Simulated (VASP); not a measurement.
# Dynamics of BaZnSbF at finite temperature, part 4 of 6

Wanted: temperature, pressure and structure of BaZnSbF along a short trajectory. The start is a cell from a database of measured crystal structures.

VASP 6.6.1; LDA; plane waves and PAW (Ba_sv, Sb, Zn, F).

So far. Step 2 (Relax the host): An edge changed by 5 % against the database cell. In a metal the coarse mesh may share the blame. Step 3 (Relax the host again, on a new basis): The start already met the threshold, so nothing moved.

### 4. Molecular dynamics, ensemble langevin, n steps 90 (continued)

Parts of OUTCAR (step 4):

```text
 Found      4 irreducible k-points:

   k-points           NKPTS =      4   k-points in BZ     NKDIM =      4   number of bands    NBANDS=    160

   dimension x,y,z NGX =    40 NGY =   40 NGZ =   42
   dimension x,y,z NGXF=    80 NGYF=   80 NGZF=   84

   ENCUT  =  340.0 eV  24.99 Ry    5.00 a.u.  13.24 13.24 14.03*2*pi/ulx,y,z

   NELECT =     272.0000    total number of electrons

 E-fermi :   4.4351

 k-point     1 :       0.2500    0.2500    0.2500
  band No.  band energies     occupation
    ...
    132       3.2990      1.99997
    133       3.3486      1.99995
    134       3.4389      1.99987
    135       3.6145      1.99929
    136       3.7663      1.99690
    137       5.0613      0.00468
    138       5.7226      0.00001
    139       5.8813      0.00000
    140       5.9665      0.00000
    141       6.0342      0.00000
    ...

 k-point     2 :      -0.2500    0.2500    0.2500
  band No.  band energies     occupation
    ...
    132       3.2344      1.99998
    133       3.3380      1.99995
    134       3.4529      1.99985
    135       3.5375      1.99966
    136       3.8221      1.99469
    137       5.0614      0.00467
    138       5.6581      0.00001
    139       5.8894      0.00000
    140       5.9684      0.00000
    141       6.0440      0.00000
    ...

  Total      -27.0520568    -25.8776353    -23.3709169      0.0190530      2.0673286     -2.4465373
  in kB      -59.9023223    -57.3017595    -51.7510447      0.0421897      4.5777586     -5.4174538
  external PRESSURE =     -56.3183755 kB  Pullay stress =       0.0000000 kB

  energy-cutoff  :      340.00
  volume of cell :      723.55
      direct lattice vectors                 reciprocal lattice vectors
     8.806581816  0.000000000  0.000000000     0.113551435  0.000000000  0.000000000
     0.000000000  8.806581816  0.000000000     0.000000000  0.113551435  0.000000000
     0.000000000  0.000000000  9.329373173     0.000000000  0.000000000  0.107188337

 POSITION                                       TOTAL-FORCE (eV/Angst)
 -----------------------------------------------------------------------------------
      2.23734      8.70044      6.11611         0.372539     -0.442826     -0.298348
      2.27390      4.32124      5.80443        -0.560653      0.902861      0.758389
      6.83846      0.09474      6.11279        -0.805988     -0.823992     -0.308439
      6.40197      4.42913      6.12311         0.836683      0.195410     -0.729989
      0.22953      2.05952      3.31900        -0.881542      1.889217      0.255540
      8.68787      6.58600      3.13053         0.651702     -0.644539      0.112496
      4.45104      1.96190      3.28227         0.662599      0.898930     -0.134477
      4.38432      6.71351      3.04699        -0.183112     -0.931642     -0.657229
      0.11558      2.25658      7.57935         0.060074     -0.325082     -0.659538
      0.15326      6.55999      7.82712        -0.322359     -0.288053      0.314302
      4.46882      2.08506      7.84096         0.360921      0.227532     -0.629801
      4.58353      6.68977      7.85703        -0.231374      0.376064     -0.360630
      2.12013      0.28664      1.49171         0.458693     -1.246829      0.031905
      2.16103      4.45595      1.71085         0.166284     -0.342782     -0.829781
      6.92308      0.10291      1.71154        -1.080474      0.467886     -0.802464
      6.43063      4.38227      1.73085         0.672230     -0.531083     -1.431306
      0.09093      0.09186      9.14084        -0.144947     -0.382254     -0.019911
      0.13828      3.99648      0.02599        -0.523963      1.273354      0.846915
      4.40148      0.02939      0.26651         0.470574     -0.017923     -0.262764
      4.29132      4.51121      9.24249         0.275239     -0.641567      0.638437
      2.33113      2.36141      9.22493        -0.310539      0.357818      0.371327
      2.42516      6.59232      0.03091        -0.685917      0.102698      0.050479
      6.79029      2.01154      9.15886        -0.215400      0.561984      0.667648
      6.53540      6.78207      0.29259         0.589339     -0.755788     -0.297362
      8.79961      8.76658      4.46721         0.334353     -0.388955      0.866251
      0.02638      4.51865      4.69163        -0.311920     -0.373892     -0.072607
      4.43707      8.53032      4.55943        -0.051979      1.138901      0.944140
      4.24718      4.38164      4.45829         1.009019     -0.058890      0.018642
      2.48862      2.07542      4.77560        -0.681444     -0.368656     -0.085577
      2.25770      6.43841      4.25932        -0.478344      0.433197      0.796610
      6.68534      2.24739      4.80519        -0.079517     -0.153892     -0.252406
      6.45908      6.61522      4.31788         0.564786     -0.053045      1.067206
 -----------------------------------------------------------------------------------
    total drift:                               -0.064434      0.054164     -0.092342

  FREE ENERGIE OF THE ION-ELECTRON SYSTEM (eV)
  ---------------------------------------------------
  free  energy   TOTEN  =      -145.9780513772 eV

  energy  without entropy=     -145.9710395092  energy(sigma->0) =     -145.97454544

[... 5 further parts left out ...]
```

The trajectory, sampled:

| time (fs) | T (K) | potential (meV/atom) |
| --- | --- | --- |
| 1.0 | 1193 | 0.0 |
| 7.0 | 1109 | 4.6 |
| 13.0 | 973 | 15.3 |
| 19.0 | 857 | 30.5 |
| 25.0 | 836 | 45.7 |
| 31.0 | 722 | 60.8 |
| 37.0 | 664 | 73.4 |
| 43.0 | 637 | 82.4 |
| 48.0 | 658 | 88.7 |
| 54.0 | 713 | 96.6 |
| 60.0 | 625 | 101.2 |
| 66.0 | 660 | 103.3 |
| 72.0 | 720 | 102.0 |
| 78.0 | 748 | 99.1 |
| 84.0 | 811 | 97.4 |
| 90.0 | 843 | 97.9 |

Mean square displacement at the end: Ba 0.052 Å², Sb 0.054 Å², Zn 0.079 Å², F 0.085 Å².

Positions (Å) and forces (eV/Å) at 90.0 fs:

```xyz
32
Lattice="8.807 0.000 0.000 0.000 8.807 0.000 0.000 0.000 9.329" Properties=species:S:1:pos:R:3:forces:R:3 pbc="T T T"
Ba    2.237    8.700    6.116    0.373   -0.443   -0.298
Ba    2.274    4.321    5.804   -0.561    0.903    0.758
Ba    6.838    0.095    6.113   -0.806   -0.824   -0.308
Ba    6.402    4.429    6.123    0.837    0.195   -0.730
Ba    0.230    2.060    3.319   -0.882    1.889    0.256
Ba    8.688    6.586    3.131    0.652   -0.645    0.112
Ba    4.451    1.962    3.282    0.663    0.899   -0.134
Ba    4.384    6.714    3.047   -0.183   -0.932   -0.657
Sb    0.116    2.257    7.579    0.060   -0.325   -0.660
Sb    0.153    6.560    7.827   -0.322   -0.288    0.314
Sb    4.469    2.085    7.841    0.361    0.228   -0.630
Sb    4.584    6.690    7.857   -0.231    0.376   -0.361
Sb    2.120    0.287    1.492    0.459   -1.247    0.032
Sb    2.161    4.456    1.711    0.166   -0.343   -0.830
Sb    6.923    0.103    1.712   -1.080    0.468   -0.802
Sb    6.431    4.382    1.731    0.672   -0.531   -1.431
Zn    0.091    0.092    9.141   -0.145   -0.382   -0.020
Zn    0.138    3.996    0.026   -0.524    1.273    0.847
Zn    4.401    0.029    0.267    0.471   -0.018   -0.263
Zn    4.291    4.511    9.242    0.275   -0.642    0.638
Zn    2.331    2.361    9.225   -0.311    0.358    0.371
Zn    2.425    6.592    0.031   -0.686    0.103    0.050
Zn    6.790    2.012    9.159   -0.215    0.562    0.668
Zn    6.535    6.782    0.293    0.589   -0.756   -0.297
F     8.800    8.767    4.467    0.334   -0.389    0.866
F     0.026    4.519    4.692   -0.312   -0.374   -0.073
F     4.437    8.530    4.559   -0.052    1.139    0.944
F     4.247    4.382    4.458    1.009   -0.059    0.019
F     2.489    2.075    4.776   -0.681   -0.369   -0.086
F     2.258    6.438    4.259   -0.478    0.433    0.797
F     6.685    2.247    4.805   -0.080   -0.154   -0.252
F     6.459    6.615    4.318    0.565   -0.053    1.067
```

Numbers from this step:

```
electronic cycles                          : 412
electrons                                  : 272
mean temperature over the second half      : 719.9 K
mean potential energy over the second half : -4.561 eV/atom
```

Second half of the stage. The pair distribution g(r) by r; read off at these points:

| r (Å) | Ba-Ba | Ba-Sb | Ba-Zn | Sb-Sb | Sb-Zn | Zn-Zn |
| --- | --- | --- | --- | --- | --- | --- |
| 0.04 | 0 | 0 | 0 | 0 | 0 | 0 |
| 0.30 | 0 | 0 | 0 | 0 | 0 | 0 |
| 0.56 | 0 | 0 | 0 | 0 | 0 | 0 |
| 0.73 | 0 | 0 | 0 | 0 | 0 | 0 |
| 0.99 | 0 | 0 | 0 | 0 | 0 | 0 |
| 1.24 | 0 | 0 | 0 | 0 | 0 | 0 |
| 1.50 | 0 | 0 | 0 | 0 | 0 | 0 |
| 1.67 | 0 | 0 | 0 | 0 | 0 | 0 |
| 1.93 | 0 | 0 | 0 | 0 | 0 | 0 |
| 2.19 | 0 | 0 | 0 | 0 | 0 | 0 |
| 2.44 | 0 | 0 | 0 | 0 | 1.60 | 0 |
| 2.61 | 0 | 0 | 0 | 0 | 9.25 | 0 |
| 2.87 | 0 | 0 | 0 | 0 | 4.02 | 1.87 |
| 3.13 | 0 | 0.024 | 0 | 0 | 0 | 5.05 |
| 3.39 | 0 | 4.68 | 0 | 0 | 0 | 0.936 |
| 3.56 | 0 | 4.92 | 1.97 | 0 | 0 | 0.59 |
| 3.81 | 0 | 1.25 | 2.60 | 0 | 0 | 0 |
| 4.07 | 4.17 | 0.07 | 3.14 | 1.01 | 0 | 0.31 |
| 4.33 | 7.27 | 0.485 | 0.162 | 5.55 | 0 | 2.94 |
| 4.50 | 4.79 | 0.61 | 0 | 6.96 | 0.069 | 2.65 |
| 4.76 | 1.28 | 1.06 | 0 | 1.07 | 0.608 | 0.33 |
| 5.01 | 0 | 0.38 | 0 | 0 | 2.35 | 0 |
| 5.27 | 0 | 0.025 | 0 | 0 | 3.14 | 0 |
| 5.44 | 0 | 0 | 0.189 | 0 | 2.28 | 0 |
| 5.70 | 0 | 0 | 2.00 | 0 | 0.079 | 0.345 |
| 5.96 | 0.999 | 0.309 | 4.35 | 0.736 | 0 | 0 |

Beyond half the shortest lattice vector, 4.4 Å, g(r) counts periodic images.

From every step, with the plain mean of all displacements taken off; figures from the saved frames alone differ a little. The mean square displacement by time:

| time (fs) | Ba (Å²) | Sb (Å²) | Zn (Å²) | F (Å²) |
| --- | --- | --- | --- | --- |
| 5 | 9.0e-4 | 5.0e-4 | 7.0e-4 | 0.0032 |
| 10 | 0.0034 | 0.002 | 0.0026 | 0.0115 |
| 15 | 0.0071 | 0.0044 | 0.0053 | 0.0234 |
| 20 | 0.0114 | 0.0074 | 0.009 | 0.0371 |
| 25 | 0.016 | 0.0114 | 0.0138 | 0.0486 |
| 30 | 0.0207 | 0.016 | 0.0202 | 0.059 |
| 35 | 0.0254 | 0.0201 | 0.0281 | 0.0658 |
| 40 | 0.0293 | 0.0239 | 0.0354 | 0.0712 |
| 45 | 0.0329 | 0.0278 | 0.0414 | 0.0767 |
| 50 | 0.0368 | 0.0321 | 0.0469 | 0.0831 |
| 55 | 0.0405 | 0.036 | 0.0518 | 0.0927 |
| 60 | 0.0438 | 0.0399 | 0.0552 | 0.102 |
| 65 | 0.0463 | 0.0437 | 0.0585 | 0.107 |
| 70 | 0.0482 | 0.0473 | 0.0618 | 0.106 |
| 75 | 0.0492 | 0.0509 | 0.0653 | 0.100 |
| 80 | 0.0492 | 0.0533 | 0.071 | 0.0924 |
| 85 | 0.0492 | 0.0561 | 0.0757 | 0.0845 |

Wall times in the study that this comes from, which may hold more runs than are used here (VASP, LDA, BaZnSbF), all on 4 MPI ranks of Intel Xeon Platinum 8375C at 2.90GHz (Ice Lake), shared host:

| run | atoms | k-mesh | cutoff | runs | wall time |
| --- | --- | --- | --- | --- | --- |
| cell relaxation | 8 | 4×4×2 | 520 eV | 2 | 37 s to 4 min each |
| dynamics of 90 steps | 32 | 2×2×2 | 340 eV | 1 | 32 min |
| dynamics of 120 steps | 32 | 2×2×2 | 340 eV | 1 | 33 min |

[end of part 4 of 6]

[Lines on the potential files, build, host, timing and source positions are cut from VASP's logs without a mark.]

[Logs are printed without paths, hosts, clocks, repeated set-up lines and the standing remarks that a program may print on its own settings, such as how far it seeks lower states.]

[Hosts, paths, dates, database ids (printed as entryN), source tags and the programs' standing remarks are cut or masked in the printed files.]

[Runs that stopped without an error message from VASP are left out.]
